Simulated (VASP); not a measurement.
# Zn12SF23 (a cell with a defect) in VASP: single point with PBE

Aim: the single point of Zn12SF23 (a cell with a defect) with PBE.

All numbers are computed with VASP 6.6.1; they aren't measurements. Logs are shortened: lines on timing, memory, paths and dates and some standing lists are left out, and cuts for length are marked.

### 1 Starting point

The cell holds a defect, 36 atoms: a = 6.654 Å, b = 6.654 Å, c = 9.401 Å, α = 90.00°, β = 90.00°, γ = 90.00°.

### 2 Single point, PBE

The input, INCAR:

```
PREC = Accurate
ENCUT = 520
EDIFF = 1E-6
ISMEAR = -1
SIGMA = 0.01
LREAL = Auto
LASPH = T
NELM = 100
ALGO = Fast
ISIF = 2
LWAVE = F
LCHARG = F
GGA = PE
NELECT = 312.0
NBANDS = 180
```

The input, KPOINTS:

```
Automatic mesh
0
Gamma
  3 3 2
```

The input, POSCAR:

```
Zn12SF23
1.0
    4.7048000000      4.7048000000      0.0000000000
   -4.7048000000      4.7048000000      0.0000000000
    0.0000000000      0.0000000000      9.4014000000
Zn S F
12 1 23
Direct
    0.0000000000      0.0000000000      0.0000000000
    0.0000000000      0.0000000000      0.3333333333
    0.0000000000      0.0000000000      0.6666666667
    0.5000000000      0.5000000000      0.0000000000
    0.5000000000      0.5000000000      0.3333333333
    0.5000000000      0.5000000000      0.6666666667
    0.5000000000      0.0000000000      0.1666666667
    0.5000000000      0.0000000000      0.5000000000
    0.5000000000      0.0000000000      0.8333333333
    0.0000000000      0.5000000000      0.1666666667
    0.0000000000      0.5000000000      0.5000000000
    0.0000000000      0.5000000000      0.8333333333
    0.3024000000      0.0000000000      0.0000000000
    0.3024000000      0.0000000000      0.3333333333
    0.3024000000      0.0000000000      0.6666666667
    0.8024000000      0.5000000000      0.0000000000
    0.8024000000      0.5000000000      0.3333333333
    0.8024000000      0.5000000000      0.6666666667
    0.5000000000      0.3024000000      0.1666666667
    0.5000000000      0.3024000000      0.5000000000
    0.5000000000      0.3024000000      0.8333333333
    0.0000000000      0.8024000000      0.1666666667
    0.0000000000      0.8024000000      0.5000000000
    0.0000000000      0.8024000000      0.8333333333
    0.6976000000      0.0000000000      0.0000000000
    0.6976000000      0.0000000000      0.3333333333
    0.6976000000      0.0000000000      0.6666666667
    0.1976000000      0.5000000000      0.0000000000
    0.1976000000      0.5000000000      0.3333333333
    0.1976000000      0.5000000000      0.6666666667
    0.5000000000      0.6976000000      0.1666666667
    0.5000000000      0.6976000000      0.5000000000
    0.5000000000      0.6976000000      0.8333333333
    0.0000000000      0.1976000000      0.1666666667
    0.0000000000      0.1976000000      0.5000000000
    0.0000000000      0.1976000000      0.8333333333
```

Potentials or basis: VASP PAW PBE potentials, release 64 (Zn, S, F).

Run with:

```sh
$ cat potpaw_PBE.64/Zn/POTCAR potpaw_PBE.64/S/POTCAR potpaw_PBE.64/F/POTCAR > POTCAR
$ mpirun -np 1 vasp_std > vasp.out
```

OUTCAR:

```text
PREC = Accurate
   ENCUT = 520
   EDIFF = 1E-6
   ISMEAR = -1
   LREAL = Auto
   LASPH = T
   NELM = 100
   ISIF = 2
   GGA = PE
   NELECT = 312.0

 ion  position               nearest neighbor table
   1  0.000  0.000  0.000-  13 2.01  25 2.01  24 2.05  22 2.05  34 2.05  36 2.05
   2  0.000  0.000  0.333-  14 2.01  26 2.01  22 2.05  34 2.05  23 2.05  35 2.05
   3  0.000  0.000  0.667-  15 2.01  27 2.01  24 2.05  36 2.05  35 2.05  23 2.05
   4  0.500  0.500  0.000-  16 2.01  28 2.01  21 2.05  19 2.05  31 2.05  33 2.05
   5  0.500  0.500  0.333-  17 2.01  29 2.01  19 2.05  31 2.05  20 2.05  32 2.05
   6  0.500  0.500  0.667-  18 2.01  30 2.01  21 2.05  33 2.05  32 2.05  20 2.05
   7  0.500  0.000  0.167-  19 2.01  31 2.01  26 2.05  14 2.05  13 2.05  25 2.05
   8  0.500  0.000  0.500-  20 2.01  32 2.01  14 2.05  26 2.05  27 2.05  15 2.05
   9  0.500  0.000  0.833-  21 2.01  33 2.01  27 2.05  15 2.05  13 2.05  25 2.05
  10  0.000  0.500  0.167-  22 2.01  34 2.01  29 2.05  17 2.05  16 2.05  28 2.05
  11  0.000  0.500  0.500-  23 2.01  35 2.01  17 2.05  29 2.05  30 2.05  18 2.05
  12  0.000  0.500  0.833-  24 2.01  36 2.01  30 2.05  18 2.05  16 2.05  28 2.05
  13  0.302  0.000  0.000-   1 2.01   7 2.05   9 2.05
  14  0.302  0.000  0.333-   2 2.01   7 2.05   8 2.05
  15  0.302  0.000  0.667-   3 2.01   9 2.05   8 2.05
  16  0.802  0.500  0.000-   4 2.01  10 2.05  12 2.05
  17  0.802  0.500  0.333-   5 2.01  10 2.05  11 2.05
[... 17 lines left out ...]
  35  0.000  0.198  0.500-  11 2.01   3 2.05   2 2.05
  36  0.000  0.198  0.833-  12 2.01   3 2.05   1 2.05

  LATTYP: Found a simple tetragonal cell.
 ALAT       =     6.6535919683
 C/A-ratio  =     1.4129811454

  Lattice vectors:

 A1 = (   4.7048000000,   4.7048000000,   0.0000000000)
 A2 = (  -4.7048000000,   4.7048000000,   0.0000000000)
 A3 = (   0.0000000000,   0.0000000000,   9.4014000000)

Analysis of symmetry for initial positions (statically):
=====================================================================
 Subroutine PRICEL returns:
 Original cell was already a primitive cell.

 Routine SETGRP: Setting up the symmetry group for a
 simple tetragonal supercell.

 Subroutine GETGRP returns: Found  4 space group operations
 (whereof  4 operations were pure point group operations)
 out of a pool of 16 trial point group operations.

The static configuration has the point symmetry C_2v.

Analysis of symmetry for dynamics (positions and initial velocities):
=====================================================================
[... 167 lines left out ...]
   ISIF   =      2    stress and relaxation
   ISYM   =      2    0-nonsym 1-usesym 2-fastsym
   POTIM  = 0.5000    time-step for ionic-motion
   TEBEG  =    0.0;   TEEND  =   0.0 temperature during run
   PSTRESS=    0.0 pullay stress
   NELECT =     312.0000    total number of electrons
   NUPDOWN=      -1.0000    fix difference up-down
   EMIN   =  10.00;   EMAX   =-10.00  energy-range for DOS
   EFERMI =   0.00;   METHOD = LEGACY
   ISMEAR =    -1;   SIGMA  =   0.01  broadening in eV -4-tet -1-fermi 0-gaus
   EFERMI_NEDOS =   21; number of points for ismear=-14 and -15
   IALGO  =     68    algorithm
   IMIX   =      4    mixing-type and parameters
     AMIX     =   0.40;   BMIX     =  1.00
     AMIX_MAG =   1.60;   BMIX_MAG =  1.00
  volume/ion in A,a.u.               =      11.56        78.02
  Fermi-wavevector in a.u.,A,eV,Ry     =   1.487161  2.810327 30.091308  2.211649
  Thomas-Fermi vector in A             =   2.600357
   LORBIT       =      0    0 simple, 1 ext, 2 COOP (PROOUT), +10 PAW based schemes
   GGA     = PE    functional components
   LHFCALC =     F    Hartree Fock is set to
   AEXX    =    0.0000 exact exchange contribution
   IVDW    =     0    specifies the selected vdW correction
   LEPSILON=     F    determine dielectric tensor
   LRPA    =     F    only Hartree local field effects (RPA)
 non-spin polarized calculation
 RMM-DIIS sequential band-by-band and
  energy-cutoff  :      520.00
  volume of cell :      416.20
 maximum number of plane-waves:     11219
 NGX is ok and might be reduce to    50
   NGX = 25   NGY = 25   NGZ = 35

 number of electron     312.0000113 magnetization

 Free energy of the ion-electron system (eV)
  ---------------------------------------------------
  ext. energy  EPLUGINS =         0.00000000
  ---------------------------------------------------
  free energy    TOTEN  =      -133.43891477 eV

  energy without entropy =     -133.43891477  energy(sigma->0) =     -133.43891477

 E-fermi :   2.2958     XC(G=0): -10.4271

 val. band max:        2.0389494269   @ k =   0.0000   0.0000   0.5000
 cond. band min:       2.8195728042   @ k =   0.0000   0.0000   0.0000
 fundamental gap:      0.7806233774
 Fermi energy:         2.2957542231

 k-point     1 :       0.0000    0.0000    0.0000
  band No.  band energies     occupation
      1     -22.9690      2.00000
      2     -22.6633      2.00000
      3     -22.5837      2.00000
      4     -22.5521      2.00000
      5     -22.4424      2.00000
      6     -22.4259      2.00000
[... 1357 lines left out ...]
    167       8.2014      0.00000
    168       8.2915      0.00000
 [bands above 168 left out]

------------------------ aborting loop because EDIFF is reached ----------------------------------------

  FORCE on cell =-STRESS in cart. coord.  units (eV):
  Direction    XX          YY          ZZ          XY          YZ          ZX
  --------------------------------------------------------------------------------------
  -------------------------------------------------------------------------------------
  Total       37.9846128     37.9846128     41.2624110      4.5861411      0.0000000      0.0000000
  in kB      146.2222379    146.2222379    158.8401627     17.6544071      0.0000000      0.0000000
  external PRESSURE =     150.4282128 kB  Pullay stress =       0.0000000 kB

 VOLUME and BASIS-vectors are now :
 -----------------------------------------------------------------------------
  energy-cutoff  :      520.00
  volume of cell :      416.20
      direct lattice vectors                 reciprocal lattice vectors
     4.704800000  4.704800000  0.000000000     0.106274443  0.106274443  0.000000000
    -4.704800000  4.704800000  0.000000000    -0.106274443  0.106274443  0.000000000
     0.000000000  0.000000000  9.401400000     0.000000000  0.000000000  0.106367137

 POSITION                                       TOTAL-FORCE (eV/Angst)
 -----------------------------------------------------------------------------------
      0.00000      0.00000      0.00000        -1.909326     -1.909326     -0.000000
      0.00000      0.00000      3.13380         0.151015      0.151015     -0.554034
      0.00000      0.00000      6.26760         0.151015      0.151015      0.554034
      0.00000      4.70480      0.00000        -0.163875     -0.163875     -0.000000
      0.00000      4.70480      3.13380        -0.007312     -0.007312     -0.553404
      0.00000      4.70480      6.26760        -0.007312     -0.007312      0.553404
[... 28 lines left out ...]
     -0.92967      0.92967      4.70070        -0.060158      0.004805     -0.000000
     -0.92967      0.92967      7.83450        -0.892439      0.099165     -0.984373
 -----------------------------------------------------------------------------------
    total drift:                               -0.000443     -0.000443      0.000005

  FREE ENERGIE OF THE ION-ELECTRON SYSTEM (eV)
  ---------------------------------------------------
  free  energy   TOTEN  =      -133.4389147725 eV

  energy  without entropy=     -133.4389147725  energy(sigma->0) =     -133.43891477
```

It took 11 min on 1 thread of AMD EPYC 9R45 (Zen 5), shared host; peak memory 0.62 GiB.

What came out:

```yaml
Free_energy: -133.4389 eV
Largest_force: 2.700 eV/Å
Band_gap_on_the_k_mesh: 0.78 eV, indirect (least direct gap 0.79 eV)
```

Forces on the atoms (eV/Å):
```
Zn  -1.909 -1.909  0.000
Zn   0.151  0.151 -0.554
Zn   0.151  0.151  0.554
Zn  -0.164 -0.164  0.000
Zn  -0.007 -0.007 -0.553
Zn  -0.007 -0.007  0.553
Zn   0.740  0.740  1.264
Zn  -0.168 -0.168  0.000
Zn   0.740  0.740 -1.264
Zn   0.074  0.074 -0.332
Zn   0.012  0.012  0.000
Zn   0.074  0.074  0.332
S   -0.493 -0.493  0.000
F   -0.109 -0.109  0.967
F   -0.109 -0.109 -0.967
F    0.045  0.045  0.000
F    0.050  0.050  0.235
F    0.050  0.050 -0.235
F   -0.449  1.064  0.691
F   -0.016  0.050  0.000
F   -0.449  1.064 -0.691
F    0.099 -0.892  0.984
F    0.005 -0.060  0.000
F    0.099 -0.892 -0.984
F    1.559  1.559  0.000
F   -0.038 -0.038  0.128
F   -0.038 -0.038 -0.128
F   -0.146 -0.146  0.000
F   -0.041 -0.041  0.227
F   -0.041 -0.041 -0.227
F    1.064 -0.449  0.691
F    0.050 -0.016  0.000
F    1.064 -0.449 -0.691
F   -0.892  0.099  0.984
F   -0.060  0.005  0.000
F   -0.892  0.099 -0.984
```

Caveat: the cell carries a net charge on a neutralising background, which shifts energy and pressure; the cell is charged against a uniform background, so pressure and absolute levels hang on convention. As with any semilocal functional, this PBE gap is likely too small.
